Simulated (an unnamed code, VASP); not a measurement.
# AgBr (Bromargyrite): VASP beside the unnamed code, part 2 of 2

Wanted: the spread between two codes on one cell, functional and k mesh. The cell is taken from a series of VASP runs on this material, whose earlier steps may have relaxed, scaled or displaced it; both programs get it as it stands.

VASP 6.6.1 and the unnamed code.

So far: Set-up; the unnamed code: band structure, PBE0.

### 3. VASP: band structure, PBE0

Level of this step: PBE0; plane waves and PAW (Ag, Br) (VASP).

The same cell, functional, mesh and smearing now go to VASP, with its own data sets and cutoff.

Lines of VASP's logs that name or quote its potential files are left out.

The run reads the wave functions of an earlier VASP run, which isn't shown here.

The input, INCAR:

```
SYSTEM = AgBr
PREC = Accurate
ENCUT = 350
EDIFF = 1E-06
NELM = 100
ISMEAR = 0
SIGMA = 0.03
LREAL = .FALSE.
ALGO = Normal
LHFCALC = .TRUE.
AEXX = 0.25
GGA = PE
LASPH = .TRUE.
NBANDS = 15
PRECFOCK = Fast
HFRCUT = -1
LORBIT = 11
LWAVE = .FALSE.
LCHARG = .FALSE.
KPAR = 4
```

The input, POSCAR:

```
AgBr
1.0
    0.0000000000      2.8872500000      2.8872500000
    2.8872500000      0.0000000000      2.8872500000
    2.8872500000      2.8872500000      0.0000000000
Ag Br
1 1
Direct
    0.0000000000      0.0000000000      0.0000000000
    0.5000000000      0.5000000000      0.5000000000
```

The input, KPOINTS:

```
Automatic mesh
0
Gamma
4 4 4
0 0 0
```

The input, KPOINTS_OPT:

```
Line mode
10
Line-mode
Reciprocal
  0.00000000   0.00000000   0.00000000 GAMMA
  0.50000000   0.00000000   0.50000000 X

  0.50000000   0.00000000   0.50000000 X
  0.50000000   0.25000000   0.75000000 W

  0.50000000   0.25000000   0.75000000 W
  0.37500000   0.37500000   0.75000000 K

  0.37500000   0.37500000   0.75000000 K
  0.00000000   0.00000000   0.00000000 GAMMA

  0.00000000   0.00000000   0.00000000 GAMMA
  0.50000000   0.50000000   0.50000000 L

  0.50000000   0.50000000   0.50000000 L
  0.62500000   0.25000000   0.62500000 U

  0.62500000   0.25000000   0.62500000 U
  0.50000000   0.25000000   0.75000000 W

  0.50000000   0.25000000   0.75000000 W
  0.50000000   0.50000000   0.50000000 L

  0.50000000   0.50000000   0.50000000 L
  0.37500000   0.37500000   0.75000000 K

  0.62500000   0.25000000   0.62500000 U
  0.50000000   0.00000000   0.50000000 X
```

PAW data sets: Ag and Br (PBE family, release 64).

The run is started by

```sh
$ mpirun -np 4 vasp_std
```

Numbers of over 12 decimals in the logs are rounded to 6 here.

Output:

```text
[banner, memory and clock lines left out]
running    4 mpi-ranks, on    1 nodes
 distrk:  each k-point on    1 cores,    4 groups
 distr:  one band on    1 cores,    1 groups

 POSCAR found type information on POSCAR AgBr
 POSCAR found :  2 types and       2 ions
 LDA part: xc-table for (Slater+PW92), standard interpolation
 found WAVECAR, reading the header
 POSCAR, INCAR and KPOINTS ok, starting setup
 FFT: planning ... GRIDC
 FFT: planning ... GRID_SOFT
 FFT: planning ... GRID
 HFRCUT set to (new)   9.026613
 reading WAVECAR
 the WAVECAR file was read successfully
 initial charge from wavefunction
 entering main loop
       N       E                     dE             d eps       ncg     rms          rms(c)
DAV:   1    -0.664269161351E+01   -0.66427E+01   -0.11476E+00   240   0.121E+01    0.266E+00
DAV:   2    -0.662583873358E+01    0.16853E-01   -0.13045E-01   240   0.470E+00    0.148E+00
DAV:   3    -0.661924235272E+01    0.65964E-02   -0.32397E-02   261   0.211E+00    0.878E-01
DAV:   4    -0.661899231390E+01    0.25004E-03   -0.27689E-03   240   0.448E-01    0.530E-01
DAV:   5    -0.661886093872E+01    0.13138E-03   -0.26688E-04   247   0.163E-01    0.312E-01
DAV:   6    -0.661884315641E+01    0.17782E-04   -0.96098E-05   261   0.779E-02    0.190E-01
DAV:   7    -0.661883548197E+01    0.76744E-05   -0.79235E-06   261   0.234E-02    0.114E-01
DAV:   8    -0.661883206715E+01    0.34148E-05   -0.23895E-06   268   0.140E-02    0.669E-02
DAV:   9    -0.661883124149E+01    0.82565E-06   -0.11984E-06   253   0.939E-03
   1 F= -.66188312E+01 E0= -.66188312E+01  d E =-.108513E-16
 Start KPOINTS_OPT (optional k-point list driver)
k-point batch [1-8\100]
       N       E                     dE             ncg
DAV:   1     0.583693673823E+03   -0.11315E+04      248
DAV:   2    -0.274436418958E+03   -0.85813E+03      261
DAV:   3    -0.318818203194E+03   -0.44382E+02      296
DAV:   4    -0.319323341581E+03   -0.50514E+00      338
DAV:   5    -0.319325630734E+03   -0.22892E-02      310
DAV:   6    -0.319325648339E+03   -0.17605E-04      296
DAV:   7    -0.319325648544E+03   -0.20487E-06      218
[...]
k-point batch [97-100\100]
       N       E                     dE             ncg
DAV:   1     0.237862784911E+04   -0.21543E+04      144
DAV:   2     0.200231515835E+04   -0.37631E+03      162
DAV:   3     0.198818135286E+04   -0.14134E+02      120
DAV:   4     0.198803575303E+04   -0.14560E+00      176
DAV:   5     0.198803508126E+04   -0.67178E-03      148
DAV:   6     0.198803507599E+04   -0.52651E-05      148
DAV:   7     0.198803507593E+04   -0.61889E-07       95
```

Hardware: 4 MPI ranks of Intel Xeon 6975P-C (Granite Rapids), shared host.

Parts of OUTCAR (step 3):

```text
ion  position               nearest neighbor table
   1  0.000  0.000  0.000-   2 2.89   2 2.89   2 2.89   2 2.89   2 2.89   2 2.89
   2  0.500  0.500  0.500-   1 2.89   1 2.89   1 2.89   1 2.89   1 2.89   1 2.89

  LATTYP: Found a face centered cubic cell.
 ALAT       =     5.7745000000

 Subroutine GETGRP returns: Found 48 space group operations
 (whereof 48 operations were pure point group operations)

The static configuration has the point symmetry O_h .

 Found      8 irreducible k-points:

   k-points           NKPTS =      8   k-points in BZ     NKDIM =     64   number of bands    NBANDS=     15

   dimension x,y,z NGX =    28 NGY =   28 NGZ =   28
   dimension x,y,z NGXF=    56 NGYF=   56 NGZF=   56

   ENCUT  =  350.0 eV  25.72 Ry    5.07 a.u.   6.23  6.23  6.23*2*pi/ulx,y,z

   NELECT =      18.0000    total number of electrons

 k-points in reciprocal lattice and weights: Automatic mesh
   0.00000000  0.00000000  0.00000000       0.016
   0.25000000  0.00000000  0.00000000       0.125
   0.50000000  0.00000000  0.00000000       0.062
   0.25000000  0.25000000  0.00000000       0.094
   0.50000000  0.25000000  0.00000000       0.375
  -0.25000000  0.25000000  0.00000000       0.188
   0.50000000  0.50000000  0.00000000       0.047
  -0.25000000  0.50000000  0.25000000       0.094

  exchange ACFDT corr.  =         0.00000000  see jH, gK, PRB 81, 115126

 average (electrostatic) potential at core
       1 -67.1719       2 -58.0229

 E-fermi :   2.2870

 k-point     1 :       0.0000    0.0000    0.0000
  band No.  band energies     occupation
    ...
      5      -1.1695      2.00000
      6      -1.1695      2.00000
      7       0.3372      2.00000
      8       0.3372      2.00000
      9       0.3372      2.00000
     10       4.8234      0.00000
     11      14.1760      0.00000
     12      14.1760      0.00000
     13      14.1760      0.00000
     14      15.2965      0.00000
    ...

 k-point     2 :       0.2500    0.0000    0.0000
  band No.  band energies     occupation
    ...
      5      -1.0276      2.00000
      6      -1.0275      2.00000
      7      -0.4508      2.00000
      8       1.3656      2.00000
      9       1.3656      2.00000
     10       7.0226      0.00000
     11      11.4592      0.00000
     12      12.5701      0.00000
     13      12.5701      0.00000
     14      15.5301      0.00000
    ...

 k-point     3 :       0.5000    0.0000    0.0000
  band No.  band energies     occupation
    ...
      5      -0.8768      2.00000
      6      -0.8767      2.00000
      7      -0.3905      2.00000
      8       2.1149      2.00000
      9       2.1150      2.00000
     10       7.8303      0.00000
     11      11.0699      0.00000
     12      11.0699      0.00000
     13      11.1757      0.00000
     14      16.5104      0.00000
    ...

  energy-cutoff  :      350.00
  volume of cell :       48.14
      direct lattice vectors                 reciprocal lattice vectors
     0.000000000  2.887250000  2.887250000    -0.173175167  0.173175167  0.173175167
     2.887250000  0.000000000  2.887250000     0.173175167 -0.173175167  0.173175167
     2.887250000  2.887250000  0.000000000     0.173175167  0.173175167 -0.173175167

 POSITION                                       TOTAL-FORCE (eV/Angst)
 -----------------------------------------------------------------------------------
      0.00000      0.00000      0.00000         0.000000     -0.000000      0.000000
      2.88725      2.88725      2.88725        -0.000000      0.000000     -0.000000
 -----------------------------------------------------------------------------------
    total drift:                                0.000000     -0.000000      0.000000

  FREE ENERGIE OF THE ION-ELECTRON SYSTEM (eV)
  ---------------------------------------------------
  free  energy   TOTEN  =        -6.6188312415 eV

  energy  without entropy=       -6.6188312415  energy(sigma->0) =       -6.61883124

 total charge
# of ion       s       p       d       tot
------------------------------------------
    1        0.196   0.137   9.419   9.752
    2        1.604   3.257   0.020   4.881
--------------------------------------------------
tot          1.799   3.394   9.439  14.632

[... 3 further parts left out ...]
```

The k-mesh is coarse for unscreened exact exchange, which converges slowly with it.

### 4. Side by side

Known differences besides the potentials themselves: exact exchange at q = 0 is treated differently, which shows on coarse meshes; VASP keeps PBE cores, the unnamed code makes them for the functional; the data sets hold 26 valence electrons in the unnamed code (default PAW (the set named soft_2) files) and 18 in VASP; the cutoff is 420 eV in the unnamed code and 350 eV in VASP; VASP takes a coarser grid for exact exchange (PRECFOCK = Fast). Total energies have different zeros and are not compared.

Both answers:

```tsv
quantity	unnamed code	VASP	difference
gap over the path points (eV)	2.718	2.708	+0.009
```

Levels at points of the path, from each program's valence-band top (eV; 4 filled, then empty):

```tsv
k (reciprocal lattice)	unnamed code	VASP
0.000 0.000 0.000	-3.32 -1.77 -1.77 -1.77 2.72 12.07 12.07	-3.28 -1.78 -1.78 -1.78 2.71 12.06 12.06
0.500 0.000 0.500	-2.92 -2.84 -2.73 -2.73 3.79 9.00 11.30	-2.89 -2.81 -2.74 -2.74 3.79 9.01 11.30
0.500 0.222 0.722	-2.92 -2.65 -2.60 -1.61 5.85 9.54 9.58	-2.89 -2.63 -2.58 -1.59 5.84 9.53 9.58
0.403 0.347 0.750	-2.97 -2.64 -2.34 -1.33 5.24 8.93 10.36	-2.94 -2.61 -2.32 -1.32 5.23 8.93 10.36
0.125 0.125 0.250	-3.20 -2.24 -1.77 -0.72 4.53 10.11 10.23	-3.16 -2.23 -1.77 -0.72 4.51 10.11 10.23
0.278 0.278 0.278	-3.15 -2.59 -0.61 -0.61 5.18 9.16 10.17	-3.12 -2.57 -0.61 -0.61 5.16 9.16 10.17
0.500 0.500 0.500	-3.02 -2.53 0.00 0.00 5.72 8.96 8.96	-2.99 -2.50 0.00 0.00 5.72 8.96 8.96
0.556 0.389 0.556	-3.02 -2.56 -0.92 -0.35 6.56 7.39 9.67	-2.98 -2.54 -0.91 -0.35 6.55 7.38 9.66
0.583 0.250 0.667	-2.96 -2.64 -2.36 -1.37 5.34 8.96 10.31	-2.93 -2.61 -2.35 -1.36 5.34 8.96 10.31
0.500 0.306 0.694	-2.97 -2.61 -2.24 -1.31 6.11 8.56 9.86	-2.94 -2.59 -2.23 -1.30 6.11 8.55 9.86
```

Among the levels compared at these points, filled levels agree within 33 meV and empty ones within 21 meV.

### 5. Outcome

- difference in gap over the path points (band structure, PBE0): 0.0092 eV

In words: The difference in gap over the path points is 0.0092 eV (band structure, PBE0), within the 0.08 eV picked in this series as the mark of a large difference. Such differences can come from data sets, numerical settings and the points named under the comparisons, not from the functional's error against experiment.

[Lines on the potential files, build, host, timing and source positions are cut from VASP's logs without a mark.]

[Logs are printed without paths, hosts, clocks, repeated set-up lines and the standing remarks that a program may print on its own settings, such as how far it seeks lower states.]

[Hosts, paths, dates, database ids (printed as entryN), source tags and the programs' standing remarks are cut or masked in the printed files.]
